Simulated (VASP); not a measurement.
# NiHg (P4/mmm) in VASP: single point with PBE

Aim: the single point of NiHg with PBE.

Everything below comes from runs of VASP 6.6.1. Logs are shortened: lines on timing, memory, paths and dates and some standing lists are left out, and cuts for length are marked.

## 1. The structure

It takes space group P4/mmm (No. 123, tetragonal). Conventional cell: a = 2.985 Å, b = 2.985 Å, c = 3.140 Å, α = 90.00°, β = 90.00°, γ = 90.00°. Ni (site symmetry 4/mmm) has 8 Hg at 2.63 Å and 4 Ni at 2.98 Å as nearest neighbours. Around Hg (site symmetry 4/mmm) lie 8 Ni at 2.63 Å and 4 Hg at 2.98 Å.

## 2. Single point, PBE, collinear spin, typed start

INCAR reads:

```
SYSTEM = NiHg
PREC = Accurate
ENCUT = 520
EDIFF = 1E-6
ISMEAR = 0
SIGMA = 0.05
LREAL = .False.
LASPH = .True.
NELM = 150
ALGO = Normal
ISIF = 2
LWAVE = .False.
LCHARG = .False.
ISPIN = 2
MAGMOM = 0.8 0
LORBIT = 11
LMAXMIX = 4
GGA = PE
NBANDS = 22
```

KPOINTS reads:

```
regular mesh
0
Gamma
  12 12 12
  0 0 0
```

POSCAR reads:

```
NiHg
1.0
    2.9849997689      0.0000000000      0.0000000000
    0.0000000000      2.9849997689      0.0000000000
    0.0000000000      0.0000000000      3.1399997568
Ni Hg
1 1
Direct
    0.5000000000      0.5000000000      0.5000000000
    0.0000000000      0.0000000000      0.0000000000
```

Potentials or basis: VASP PAW PBE potentials, release 64 (Ni, Hg).

Launch:

```sh
cat potpaw_PBE.64/Ni/POTCAR potpaw_PBE.64/Hg/POTCAR > POTCAR
mpirun -np 1 vasp_std > vasp.out
```

OUTCAR:

```text
SYSTEM = NiHg
   PREC = Accurate
   ENCUT = 520
   EDIFF = 1E-6
   ISMEAR = 0
   LREAL = .False.
   LASPH = .True.
   NELM = 150
   ISIF = 2
   ISPIN = 2
   LORBIT = 11
   GGA = PE

 ion  position               nearest neighbor table
   1  0.500  0.500  0.500-   2 2.63   2 2.63   2 2.63   2 2.63   2 2.63   2 2.63   2 2.63   2 2.63

   2  0.000  0.000  0.000-   1 2.63   1 2.63   1 2.63   1 2.63   1 2.63   1 2.63   1 2.63   1 2.63

  LATTYP: Found a simple tetragonal cell.
 ALAT       =     2.9849997689
 C/A-ratio  =     1.0519262981

  Lattice vectors:

 A1 = (   2.9849997689,   0.0000000000,   0.0000000000)
 A2 = (   0.0000000000,   2.9849997689,   0.0000000000)
 A3 = (   0.0000000000,   0.0000000000,   3.1399997568)

Analysis of symmetry for initial positions (statically):
=====================================================================
 Subroutine PRICEL returns:
 Original cell was already a primitive cell.

 Routine SETGRP: Setting up the symmetry group for a
 simple tetragonal supercell.

 Subroutine GETGRP returns: Found 16 space group operations
 (whereof 16 operations were pure point group operations)
 out of a pool of 16 trial point group operations.

The static configuration has the point symmetry D_4h.

Analysis of symmetry for dynamics (positions and initial velocities):
=====================================================================
 Subroutine PRICEL returns:
 Original cell was already a primitive cell.

 Routine SETGRP: Setting up the symmetry group for a
 simple tetragonal supercell.

 Subroutine GETGRP returns: Found 16 space group operations
 (whereof 16 operations were pure point group operations)
 out of a pool of 16 trial point group operations.

The dynamic configuration has the point symmetry D_4h.

Analysis of structural, dynamic, and magnetic symmetry:
=====================================================================
 Subroutine PRICEL returns:
 Original cell was already a primitive cell.

 Routine SETGRP: Setting up the symmetry group for a
 simple tetragonal supercell.

 Subroutine GETGRP returns: Found 16 space group operations
 (whereof 16 operations were pure point group operations)
 out of a pool of 16 trial point group operations.

The overall configuration has the point symmetry D_4h.

 Subroutine INISYM returns: Found 16 space group operations
 (whereof 16 operations are pure point group operations),
 and found     1 'primitive' translations

----------------------------------------------------------------------------------------

                                     Primitive cell

  volume of cell :      27.9781

  direct lattice vectors                    reciprocal lattice vectors
     2.984999769  0.000000000  0.000000000     0.335008401  0.000000000  0.000000000
     0.000000000  2.984999769  0.000000000     0.000000000  0.335008401  0.000000000
     0.000000000  0.000000000  3.139999757     0.000000000  0.000000000  0.318471362

  length of vectors
     2.984999769  2.984999769  3.139999757     0.335008401  0.335008401  0.318471362

  position of ions in fractional coordinates (direct lattice)
     0.500000000  0.500000000  0.500000000
     0.000000000  0.000000000  0.000000000

  ion indices of the primitive-cell ions
   primitive index   ion index
                 1           1
                 2           2

----------------------------------------------------------------------------------------

 KPOINTS: regular mesh

Automatic generation of k-mesh.
 Grid dimensions read from file:
 generate k-points for:   12   12   12

 Generating k-lattice:

  Cartesian coordinates                     Fractional coordinates (reciprocal lattice)
     0.027917367  0.000000000  0.000000000     0.083333333  0.000000000  0.000000000
     0.000000000  0.027917367  0.000000000     0.000000000  0.083333333  0.000000000
     0.000000000  0.000000000  0.026539280     0.000000000  0.000000000  0.083333333

  Length of vectors
     0.027917367  0.027917367  0.026539280

  Shift w.r.t. Gamma in fractional coordinates (k-lattice)
     0.000000000  0.000000000  0.000000000

 Subroutine IBZKPT returns following result:
 ===========================================

 Found    196 irreducible k-points:

 Following reciprocal coordinates:
            Coordinates               Weight
  0.000000  0.000000  0.000000      1.000000
  0.083333  0.000000  0.000000      4.000000
  0.166667  0.000000  0.000000      4.000000
  0.250000  0.000000  0.000000      4.000000
  0.333333  0.000000  0.000000      4.000000
  0.416667  0.000000  0.000000      4.000000
[... 16 lines left out ...]
  0.333333  0.333333  0.000000      4.000000
  0.416667  0.333333  0.000000      8.000000
 [... further k-points ...]
   k-points           NKPTS =    196   k-points in BZ     NKDIM =    196   number of bands    NBANDS=     22
   number of dos      NEDOS =    301   number of ions     NIONS =      2
   total plane-waves  NPLWV =  13824
   dimension x,y,z NGX =    24 NGY =   24 NGZ =   24
   dimension x,y,z NGXF=    48 NGYF=   48 NGZF=   48
   ions per type =               1   1
   NGX,Y,Z   is equivalent  to a cutoff of  13.37, 13.37, 12.71 a.u.
   NGXF,Y,Z  is equivalent  to a cutoff of  26.73, 26.73, 25.41 a.u.
 SYSTEM =  NiHg
   PREC   = accura    normal or accurate (medium, high low for compatibility)
   ISTART =      0    job   : 0-new  1-cont  2-samecut
   ICHARG =      2    charge: 1-file 2-atom 10-const
   ISPIN  =      2    spin polarized calculation?
   LNONCOLLINEAR =      F non collinear calculations
   LSORBIT =      F    spin-orbit coupling
   LASPH  =      T    aspherical Exc in radial PAW
   ENCUT  =  520.0 eV  38.22 Ry    6.18 a.u.   5.55  5.55  5.84*2*pi/ulx,y,z
   NELM   =    150;   NELMIN=  2; NELMDL= -5     # of ELM steps
   EDIFF  = 0.1E-05   stopping-criterion for ELM
   LREAL  =      F    real-space projection
   EDIFFG = 0.1E-04   stopping-criterion for IOM
   NSW    =      0    number of steps for IOM
   IBRION =     -1    ionic relax: 0-MD 1-quasi-New 2-CG
   NFREE  =      0    steps in history (QN), initial steepest desc. (CG)
   ISIF   =      2    stress and relaxation
   ISYM   =      2    0-nonsym 1-usesym 2-fastsym
   POTIM  = 0.5000    time-step for ionic-motion
   TEBEG  =    0.0;   TEEND  =   0.0 temperature during run
   PSTRESS=    0.0 pullay stress
   NELECT =      22.0000    total number of electrons
   NUPDOWN=      -1.0000    fix difference up-down
   EMIN   =  10.00;   EMAX   =-10.00  energy-range for DOS
   EFERMI =   0.00;   METHOD = LEGACY
   ISMEAR =     0;   SIGMA  =   0.05  broadening in eV -4-tet -1-fermi 0-gaus
   EFERMI_NEDOS =   21; number of points for ismear=-14 and -15
   IALGO  =     38    algorithm
   IMIX   =      4    mixing-type and parameters
     AMIX     =   0.40;   BMIX     =  1.00
     AMIX_MAG =   1.60;   BMIX_MAG =  1.00
  volume/ion in A,a.u.               =      13.99        94.40
  Fermi-wavevector in a.u.,A,eV,Ry     =   1.511041  2.855454 31.065443  2.283246
  Thomas-Fermi vector in A             =   2.621151
   LORBIT       =     11    0 simple, 1 ext, 2 COOP (PROOUT), +10 PAW based schemes
   GGA     = PE    functional components
   LHFCALC =     F    Hartree Fock is set to
   AEXX    =    0.0000 exact exchange contribution
   IVDW    =     0    specifies the selected vdW correction
   LEPSILON=     F    determine dielectric tensor
   LRPA    =     F    only Hartree local field effects (RPA)
 spin polarized calculation
 Gauss-broadening in eV      SIGMA  =   0.05
  energy-cutoff  :      520.00
  volume of cell :       27.98
 maximum number of plane-waves:       772
 NGX is ok and might be reduce to    24
   NGX = 11   NGY = 11   NGZ = 11

 number of electron      21.9999983 magnetization      -0.0005316

 number of electron      21.9999983 magnetization       0.0012374

 Free energy of the ion-electron system (eV)
  ---------------------------------------------------
  ext. energy  EPLUGINS =         0.00000000
  ---------------------------------------------------
  free energy    TOTEN  =        -5.02302496 eV

  energy without entropy =       -5.02166147  energy(sigma->0) =       -5.02234321

 E-fermi :   7.1657     XC(G=0): -12.9332

 val. band max:        7.1590569110   @ k =   0.3333   0.1667   0.5000
 cond. band min:       7.1677643464   @ k =   0.4167   0.0000   0.1667
 fundamental gap:      0.0087074354
 Fermi energy:         7.1656588884

 spin component 1

 k-point     1 :       0.0000    0.0000    0.0000
  band No.  band energies     occupation
      1      -3.8268      1.00000
      2      -1.9377      1.00000
      3      -1.8053      1.00000
      4       0.0910      1.00000
      5       0.0910      1.00000
      6       0.2607      1.00000
[... 14 lines left out ...]
     21      32.3764      0.00000
     22      33.6900      0.00000
[... 552 lines left out ...]
  band No.  band energies     occupation
      1      -1.8272      1.00000
      2      -1.3637      1.00000
      3      -0.6833      1.00000
      4      -0.5234      1.00000
      5       0.2830      1.00000
      6       2.3875      1.00000
[... 14 lines left out ...]
     21      30.2787      0.00000
     22      30.5201      0.00000

 [... further k-points ...]

 spin component 2

 k-point     1 :       0.0000    0.0000    0.0000
  band No.  band energies     occupation
      1      -3.8268      1.00000
      2      -1.9379      1.00000
      3      -1.8054      1.00000
      4       0.0909      1.00000
      5       0.0909      1.00000
      6       0.2606      1.00000
[... 14 lines left out ...]
     21      32.3766      0.00000
     22      33.6897      0.00000
[... 552 lines left out ...]
  band No.  band energies     occupation
      1      -1.8273      1.00000
      2      -1.3639      1.00000
      3      -0.6834      1.00000
      4      -0.5235      1.00000
      5       0.2827      1.00000
      6       2.3874      1.00000
[... 14 lines left out ...]
     21      30.2787      0.00000
     22      30.5202      0.00000

 [... further k-points ...]

------------------------ aborting loop because EDIFF is reached ----------------------------------------

  FORCE on cell =-STRESS in cart. coord.  units (eV):
  Direction    XX          YY          ZZ          XY          YZ          ZX
  --------------------------------------------------------------------------------------
  -------------------------------------------------------------------------------------
  Total        3.5178345      3.5178345      3.3279580      0.0000000      0.0000000      0.0000000
  in kB      201.4502291    201.4502291    190.5768766      0.0000000      0.0000000      0.0000000
  external PRESSURE =     197.8257783 kB  Pullay stress =       0.0000000 kB

 VOLUME and BASIS-vectors are now :
 -----------------------------------------------------------------------------
  energy-cutoff  :      520.00
  volume of cell :       27.98
      direct lattice vectors                 reciprocal lattice vectors
     2.984999769  0.000000000  0.000000000     0.335008401  0.000000000  0.000000000
     0.000000000  2.984999769  0.000000000     0.000000000  0.335008401  0.000000000
     0.000000000  0.000000000  3.139999757     0.000000000  0.000000000  0.318471362

 POSITION                                       TOTAL-FORCE (eV/Angst)
 -----------------------------------------------------------------------------------
      1.49250      1.49250      1.57000         0.000000      0.000000      0.000000
      0.00000      0.00000      0.00000         0.000000      0.000000      0.000000
 -----------------------------------------------------------------------------------
    total drift:                                0.000000      0.000000     -0.000000

  FREE ENERGIE OF THE ION-ELECTRON SYSTEM (eV)
  ---------------------------------------------------
  free  energy   TOTEN  =        -5.0230249628 eV

  energy  without entropy=       -5.0216614668  energy(sigma->0) =       -5.02234321

 total charge

# of ion       s       p       d       tot
------------------------------------------
    1        0.382   0.392   8.510   9.284
    2        0.802   0.614   9.311  10.727
--------------------------------------------------
tot          1.185   1.006  17.820  20.011

 magnetization (x)

# of ion       s       p       d       tot
------------------------------------------
    1        0.000   0.000   0.000   0.000
    2       -0.000  -0.000  -0.000  -0.000
--------------------------------------------------
tot          0.000  -0.000   0.000   0.000
```

It took 1.7 min on 1 thread of AMD EPYC 9R45 (Zen 5), shared host; peak memory 0.26 GiB.

Results:

```yaml
Free_energy: -5.0230 eV
Pressure: 19.8 GPa
Band_gap_on_the_k_mesh: none (metal or under the smearing width)
Net_moment: 0.00 μB per cell
Valence_electrons_inside_the_program's_atomic_spheres: Ni 9.28; Hg 10.73
```

Stress tensor (GPa, compression positive):
```
20.15  0.00  0.00
 0.00 20.15  0.00
 0.00  0.00 19.06
```

Levels at points of the mesh, in eV from the Fermi level:
Spin up:
| k point | band 7 | band 8 | band 9 | band 10 | band 11 | band 12 | band 13 | band 14 | band 15 | band 16 |
| --- | --- | --- | --- | --- | --- | --- | --- | --- | --- | --- |
| (0.00, 0.00, 0.00) | -1.70 | -1.55 | -0.76 | -0.76 | -0.76 | 5.30 | 6.99 | 6.99 | 11.73 | 13.99 |
| (0.50, 0.00, 0.00) | -4.18 | -2.15 | -1.78 | -1.58 | -1.09 | -0.23 | 12.01 | 12.88 | 13.36 | 13.59 |
| (0.50, 0.50, 0.00) | -1.38 | -1.38 | -1.22 | -0.73 | -0.73 | -0.60 | 2.65 | 5.06 | 13.47 | 13.51 |
| (0.00, 0.00, 0.50) | -4.89 | -2.22 | -1.57 | -1.57 | -1.01 | -0.56 | 13.01 | 13.01 | 13.69 | 14.30 |
| (0.50, 0.00, 0.50) | -1.78 | -1.65 | -1.45 | -0.75 | -0.72 | -0.68 | 2.29 | 4.54 | 14.44 | 14.59 |
| (0.50, 0.50, 0.50) | -2.91 | -2.91 | -0.69 | -0.58 | 2.89 | 5.30 | 5.30 | 5.70 | 5.72 | 6.82 |
Spin down:
```csv
k point,band 8,band 9,band 10,band 11,band 12,band 13,band 14,band 15
"(0.00, 0.00, 0.00)",-1.55,-0.76,-0.76,-0.76,5.30,6.99,6.99,11.73
"(0.50, 0.00, 0.00)",-2.15,-1.78,-1.58,-1.09,-0.23,12.01,12.88,13.36
"(0.50, 0.50, 0.00)",-1.38,-1.21,-0.73,-0.73,-0.59,2.65,5.06,13.47
"(0.00, 0.00, 0.50)",-2.22,-1.57,-1.57,-1.01,-0.56,13.01,13.01,13.69
"(0.50, 0.00, 0.50)",-1.65,-1.45,-0.75,-0.72,-0.68,2.29,4.54,14.44
"(0.50, 0.50, 0.50)",-2.91,-0.69,-0.58,2.89,5.30,5.30,5.70,5.72
```

Caveat: so large a pressure means that the cell lies far from this level's equilibrium, or that cutoff or potentials fall short.
